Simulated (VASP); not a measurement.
# HfPt3 (Pm-3m) in VASP: a series of runs

Runs on HfPt3. Level: r2SCAN. Tasks: single point.

All numbers are computed with VASP 6.6.1; they aren't measurements. Logs are shortened: lines on timing, memory, paths and dates and some standing lists are left out, and cuts for length are marked.

### 1 The cell of the first run

Symmetry: Pm-3m, No. 221, cubic system. Conventional cell: a = 4.007 Å, b = 4.007 Å, c = 4.007 Å, α = 90.00°, β = 90.00°, γ = 90.00°. Hf (site symmetry m-3m) has 12 Pt at 2.83 Å within 3.7 Å. Within 3.7 Å of Pt (site symmetry 4/mmm) lie 4 Hf at 2.83 Å and 8 Pt at 2.83 Å.

### 2 Single point, r2SCAN

File POSCAR:

```
HfPt3
1.0
    4.0071632778      0.0000000000      0.0000000000
    0.0000000000      4.0071632778      0.0000000000
    0.0000000000      0.0000000000      4.0071632778
Hf Pt
1 3
Direct
    0.0000000000      0.0000000000      0.0000000000
    0.5000000000      0.5000000000      0.0000000000
    0.5000000000      0.0000000000      0.5000000000
    0.0000000000      0.5000000000      0.5000000000
```

File INCAR.step1:

```
SYSTEM = HfPt3
ALGO = Normal
EDIFF = 1E-5
ENCUT = 550
GGA = PE
GGA_COMPAT = .FALSE.
ISMEAR = 0
LASPH = .TRUE.
LCHARG = .FALSE.
LREAL = .FALSE.
LWAVE = .TRUE.
NBANDS = 28
NELM = 120
PREC = Accurate
SIGMA = 0.1
```

File INCAR.step2:

```
SYSTEM = HfPt3
ALGO = Normal
EDIFF = 1E-6
ENCUT = 550
GGA_COMPAT = .FALSE.
ISIF = 2
ISMEAR = 0
ISTART = 1
LASPH = .TRUE.
LCHARG = .TRUE.
LELF = .TRUE.
LMIXTAU = .TRUE.
LREAL = .FALSE.
LVHAR = .TRUE.
LWAVE = .FALSE.
METAGGA = R2SCAN
NBANDS = 28
NELM = 120
PREC = Accurate
SIGMA = 0.1
```

File KPOINTS:

```
k-points
0
G
  6 6 6
  0 0 0
```

Potentials or basis: VASP PAW PBE potentials, release 64 (Hf_pv, Pt).

On the command line:

```
> cat potpaw_PBE.64/Hf_pv/POTCAR potpaw_PBE.64/Pt/POTCAR > POTCAR
> cp INCAR.step1 INCAR
> mpirun -np 1 vasp_std > vasp.out
> cp INCAR.step2 INCAR
> mpirun -np 1 vasp_std > vasp.out
```

OUTCAR:

```text
SYSTEM = HfPt3
   EDIFF = 1E-6
   ENCUT = 550
   ISIF = 2
   ISMEAR = 0
   ISTART = 1
   LASPH = .TRUE.
   LREAL = .FALSE.
   METAGGA = R2SCAN
   NELM = 120
   PREC = Accurate

 ion  position               nearest neighbor table
   1  0.000  0.000  0.000-   2 2.83   3 2.83   4 2.83   3 2.83   4 2.83   2 2.83   4 2.83   4 2.83
                             2 2.83   3 2.83   3 2.83   2 2.83
   2  0.500  0.500  0.000-   1 2.83   3 2.83   4 2.83   3 2.83   4 2.83   1 2.83   3 2.83   3 2.83
                             1 2.83   4 2.83   4 2.83   1 2.83
   3  0.500  0.000  0.500-   1 2.83   2 2.83   4 2.83   1 2.83   2 2.83   2 2.83   4 2.83   2 2.83
                             1 2.83   4 2.83   1 2.83   4 2.83
   4  0.000  0.500  0.500-   1 2.83   2 2.83   3 2.83   1 2.83   2 2.83   1 2.83   3 2.83   1 2.83
                             2 2.83   3 2.83   2 2.83   3 2.83

  LATTYP: Found a simple cubic cell.
 ALAT       =     4.0071632778

  Lattice vectors:

 A1 = (   4.0071632778,   0.0000000000,   0.0000000000)
 A2 = (   0.0000000000,   4.0071632778,   0.0000000000)
 A3 = (   0.0000000000,   0.0000000000,   4.0071632778)

Analysis of symmetry for initial positions (statically):
=====================================================================
 Subroutine PRICEL returns:
 Original cell was already a primitive cell.

 Routine SETGRP: Setting up the symmetry group for a
 simple cubic supercell.

 Subroutine GETGRP returns: Found 48 space group operations
 (whereof 48 operations were pure point group operations)
 out of a pool of 48 trial point group operations.

The static configuration has the point symmetry O_h .

Analysis of symmetry for dynamics (positions and initial velocities):
=====================================================================
 Subroutine PRICEL returns:
 Original cell was already a primitive cell.

 Routine SETGRP: Setting up the symmetry group for a
 simple cubic supercell.

 Subroutine GETGRP returns: Found 48 space group operations
 (whereof 48 operations were pure point group operations)
 out of a pool of 48 trial point group operations.

The dynamic configuration has the point symmetry O_h .

 Subroutine INISYM returns: Found 48 space group operations
 (whereof 48 operations are pure point group operations),
 and found     1 'primitive' translations

[... 92 lines left out ...]
   NELM   =    120;   NELMIN=  2; NELMDL=  0     # of ELM steps
   EDIFF  = 0.1E-05   stopping-criterion for ELM
   LREAL  =      F    real-space projection
   EDIFFG = 0.1E-04   stopping-criterion for IOM
   NSW    =      0    number of steps for IOM
   IBRION =     -1    ionic relax: 0-MD 1-quasi-New 2-CG
   NFREE  =      0    steps in history (QN), initial steepest desc. (CG)
   ISIF   =      2    stress and relaxation
   ISYM   =      2    0-nonsym 1-usesym 2-fastsym
   POTIM  = 0.5000    time-step for ionic-motion
   TEBEG  =    0.0;   TEEND  =   0.0 temperature during run
   PSTRESS=    0.0 pullay stress
   NELECT =      40.0000    total number of electrons
   NUPDOWN=      -1.0000    fix difference up-down
   EMIN   =  10.00;   EMAX   =-10.00  energy-range for DOS
   EFERMI =   0.00;   METHOD = LEGACY
   ISMEAR =     0;   SIGMA  =   0.10  broadening in eV -4-tet -1-fermi 0-gaus
   EFERMI_NEDOS =   21; number of points for ismear=-14 and -15
   IALGO  =     38    algorithm
   IMIX   =      4    mixing-type and parameters
     AMIX     =   0.40;   BMIX     =  1.00
     AMIX_MAG =   1.60;   BMIX_MAG =  1.00
  volume/ion in A,a.u.               =      16.09       108.55
  Fermi-wavevector in a.u.,A,eV,Ry     =   1.397197  2.640320 26.560760  1.952161
  Thomas-Fermi vector in A             =   2.520477
   LORBIT       =      0    0 simple, 1 ext, 2 COOP (PROOUT), +10 PAW based schemes
   METAGGA = R2SCAN    functional components
   LHFCALC =     F    Hartree Fock is set to
   AEXX    =    0.0000 exact exchange contribution
   IVDW    =     0    specifies the selected vdW correction
   LEPSILON=     F    determine dielectric tensor
   LRPA    =     F    only Hartree local field effects (RPA)
 non-spin polarized calculation
 Gauss-broadening in eV      SIGMA  =   0.10
  energy-cutoff  :      550.00
  volume of cell :       64.34
 maximum number of plane-waves:      1924
 NGX is ok and might be reduce to    32
   NGX = 15   NGY = 15   NGZ = 15

 number of electron      40.0000011 magnetization

 Free energy of the ion-electron system (eV)
  ---------------------------------------------------
  ext. energy  EPLUGINS =         0.00000000
  ---------------------------------------------------
  free energy    TOTEN  =      -204.32543503 eV

  energy without entropy =     -204.32421433  energy(sigma->0) =     -204.32482468

 E-fermi :  10.0023     XC(G=0): -14.1719

 val. band max:        9.9213956157   @ k =   0.1667   0.0000   0.0000
 cond. band min:      10.6557049059   @ k =   0.5000   0.5000   0.3333
 fundamental gap:      0.7343092902
 Fermi energy:        10.0022769043

 k-point     1 :       0.0000    0.0000    0.0000
  band No.  band energies     occupation
      1     -22.7125      2.00000
      2     -22.7125      2.00000
      3     -22.7125      2.00000
      4      -0.4214      2.00000
      5       2.7338      2.00000
      6       2.7338      2.00000
[... 609 lines left out ...]
     27      14.1854      0.00000
     28      18.2236      0.00000

------------------------ aborting loop because EDIFF is reached ----------------------------------------

  FORCE on cell =-STRESS in cart. coord.  units (eV):
  Direction    XX          YY          ZZ          XY          YZ          ZX
  --------------------------------------------------------------------------------------
  -------------------------------------------------------------------------------------
  Total       -0.2904696     -0.2904696     -0.2904696      0.0000000      0.0000000     -0.0000000
  in kB       -7.2326957     -7.2326957     -7.2326957      0.0000000      0.0000000     -0.0000000
  external PRESSURE =      -7.2326957 kB  Pullay stress =       0.0000000 kB

 VOLUME and BASIS-vectors are now :
 -----------------------------------------------------------------------------
  energy-cutoff  :      550.00
  volume of cell :       64.34
      direct lattice vectors                 reciprocal lattice vectors
     4.007163278  0.000000000  0.000000000     0.249553095  0.000000000  0.000000000
     0.000000000  4.007163278  0.000000000     0.000000000  0.249553095  0.000000000
     0.000000000  0.000000000  4.007163278     0.000000000  0.000000000  0.249553095

 POSITION                                       TOTAL-FORCE (eV/Angst)
 -----------------------------------------------------------------------------------
      0.00000      0.00000      0.00000         0.000000      0.000000      0.000000
      2.00358      2.00358      0.00000         0.000000      0.000000      0.000000
      2.00358      0.00000      2.00358         0.000000      0.000000      0.000000
      0.00000      2.00358      2.00358         0.000000      0.000000      0.000000
 -----------------------------------------------------------------------------------
    total drift:                                0.000000     -0.000000     -0.000000

  FREE ENERGIE OF THE ION-ELECTRON SYSTEM (eV)
  ---------------------------------------------------
  free  energy   TOTEN  =      -204.3254350301 eV

  energy  without entropy=     -204.3242143263  energy(sigma->0) =     -204.32482468
```

It took 98 s on 1 thread of Intel Xeon 8481C, shared host; peak memory 0.2 GiB.

What came out:

- Free energy: -204.3254 eV
- Pressure: -0.7 GPa
- Band gap on the k mesh: zero (bands 20 and 21 overlap by 2.15 eV)

Caveat: the PAW data sets were made with another functional, which shifts forces and pressure a little; spin-orbit coupling is left out, which moves the levels of the heavy elements.

### 3 Single point, r2SCAN

POSCAR is that of step 2.

File INCAR.step1:

```
PREC     = Accurate       # precision mode
ENCUT    = 550            # plane-wave cutoff, eV
ISMEAR   = 0              # smearing method
SIGMA    = 0.1            # smearing width, eV
LREAL    = False          # projectors in reciprocal space
LASPH    = True           # aspherical terms in the spheres
NELM     = 120            # most SCF steps
NBANDS   = 28             # bands
GGA      = PE             # functional
ALGO     = Normal         # electronic algorithm
EDIFF    = 1E-5           # SCF threshold, eV
LWAVE    = True           # write WAVECAR
LCHARG   = False          # write CHGCAR
GGA_COMPAT= False
```

File INCAR.step2:

```
PREC     = Accurate       # precision mode
ENCUT    = 550            # plane-wave cutoff, eV
EDIFF    = 1E-6           # SCF threshold, eV
ISMEAR   = 0              # smearing method
SIGMA    = 0.1            # smearing width, eV
LREAL    = False          # projectors in reciprocal space
LASPH    = True           # aspherical terms in the spheres
NELM     = 120            # most SCF steps
ALGO     = Normal         # electronic algorithm
ISIF     = 2              # what is computed and relaxed
LWAVE    = False          # write WAVECAR
LCHARG   = False          # write CHGCAR
METAGGA  = R2SCAN         # meta-GGA
LMIXTAU  = True         
NBANDS   = 28             # bands
ISTART   = 1            
GGA_COMPAT= False
```

File KPOINTS:

```
regular mesh
0
Gamma
  6 6 6
```

Potentials or basis: VASP PAW PBE potentials, release 64 (Hf_pv, Pt).

On the command line:

```
> cat potpaw_PBE.64/Hf_pv/POTCAR potpaw_PBE.64/Pt/POTCAR > POTCAR
> cp INCAR.step1 INCAR
> mpirun -np 1 vasp_std > vasp.out
> cp INCAR.step2 INCAR
> mpirun -np 1 vasp_std > vasp.out
```

Wall time 1.9 min (1 thread of Intel Xeon (Emerald Rapids), shared host); peak memory 0.2 GiB.

It converged, with:

```yaml
Free_energy: -204.3254 eV
Pressure: -0.7 GPa
Band_gap_on_the_k_mesh: zero (bands 20 and 21 overlap by 2.15 eV)
```

Levels at points of the mesh, in eV from the Fermi level:
```
           k point  band 17  band 18  band 19  band 20  band 21  band 22  band 23  band 24
(0.00, 0.00, 0.00)    -0.16    -0.16    -0.16     1.73     1.73     1.73     2.97     2.97
(0.50, 0.00, 0.00)    -2.75    -2.75    -1.55    -0.15     0.72     0.72     2.09     2.15
(0.50, 0.50, 0.00)    -3.12    -2.72    -2.57    -2.25     1.27     1.27     1.57     1.57
(0.50, 0.50, 0.50)    -0.65    -0.65    -0.65    -0.41    -0.41    -0.41     2.00     2.00
```

Caveat: the PAW data sets were made with another functional, which shifts forces and pressure a little; spin-orbit coupling is left out, which moves the levels of the heavy elements.

### 4 Single point, r2SCAN

This run uses another cell than the first one, of 15.93 Å³/atom.

File POSCAR:

```
HfPt3
1.0
    3.9937612938      0.0000000000      0.0000000000
    0.0000000000      3.9937612938      0.0000000000
    0.0000000000      0.0000000000      3.9937612938
Hf Pt
1 3
Direct
    0.0000000000      0.0000000000      0.0000000000
    0.5000000000      0.5000000000      0.0000000000
    0.5000000000      0.0000000000      0.5000000000
    0.0000000000      0.5000000000      0.5000000000
```

File INCAR.step1:

```
PREC = Accurate ; ENCUT = 550
ISMEAR = 0 ; SIGMA = 0.1
LREAL = F ; LASPH = T
NELM = 120 ; NBANDS = 28
GGA = PE ; ALGO = Normal
EDIFF = 1E-5 ; LWAVE = T
LCHARG = F ; GGA_COMPAT = F
```

File INCAR.step2:

```
PREC = Accurate ; ENCUT = 550
EDIFF = 1E-6 ; ISMEAR = 0
SIGMA = 0.1 ; LREAL = F
LASPH = T ; NELM = 120
ALGO = Normal ; ISIF = 2
LWAVE = F ; LCHARG = F
METAGGA = R2SCAN ; LMIXTAU = T
NBANDS = 28 ; ISTART = 1
GGA_COMPAT = F
```

KPOINTS is that of step 3.

On the command line:

```
> cat potpaw_PBE.64/Hf_pv/POTCAR potpaw_PBE.64/Pt/POTCAR > POTCAR
> cp INCAR.step1 INCAR
> mpirun -np 1 vasp_std > vasp.out
> cp INCAR.step2 INCAR
> mpirun -np 1 vasp_std > vasp.out
```

It took 84 s on 1 thread of Intel Xeon (Emerald Rapids), shared host; peak memory 0.2 GiB.

It converged, with:

```
Free energy            : -204.3230 eV
Pressure               : 1.9 GPa
Band gap on the k mesh : zero (bands 20 and 21 overlap by 2.16 eV)
```

Levels at points of the mesh, in eV from the Fermi level:
```csv
k point,band 17,band 18,band 19,band 20,band 21,band 22,band 23,band 24
"(0.00, 0.00, 0.00)",-0.15,-0.15,-0.15,1.74,1.74,1.74,3.01,3.01
"(0.50, 0.00, 0.00)",-2.78,-2.78,-1.56,-0.15,0.72,0.72,2.11,2.16
"(0.50, 0.50, 0.00)",-3.16,-2.76,-2.60,-2.28,1.29,1.29,1.57,1.57
"(0.50, 0.50, 0.50)",-0.65,-0.65,-0.65,-0.42,-0.42,-0.42,2.03,2.03
```

Caveat: the PAW data sets were made with another functional, which shifts forces and pressure a little; spin-orbit coupling is left out, which moves the levels of the heavy elements.

The gap in the log of VASP goes by the Fermi energy; the results here count the filled bands.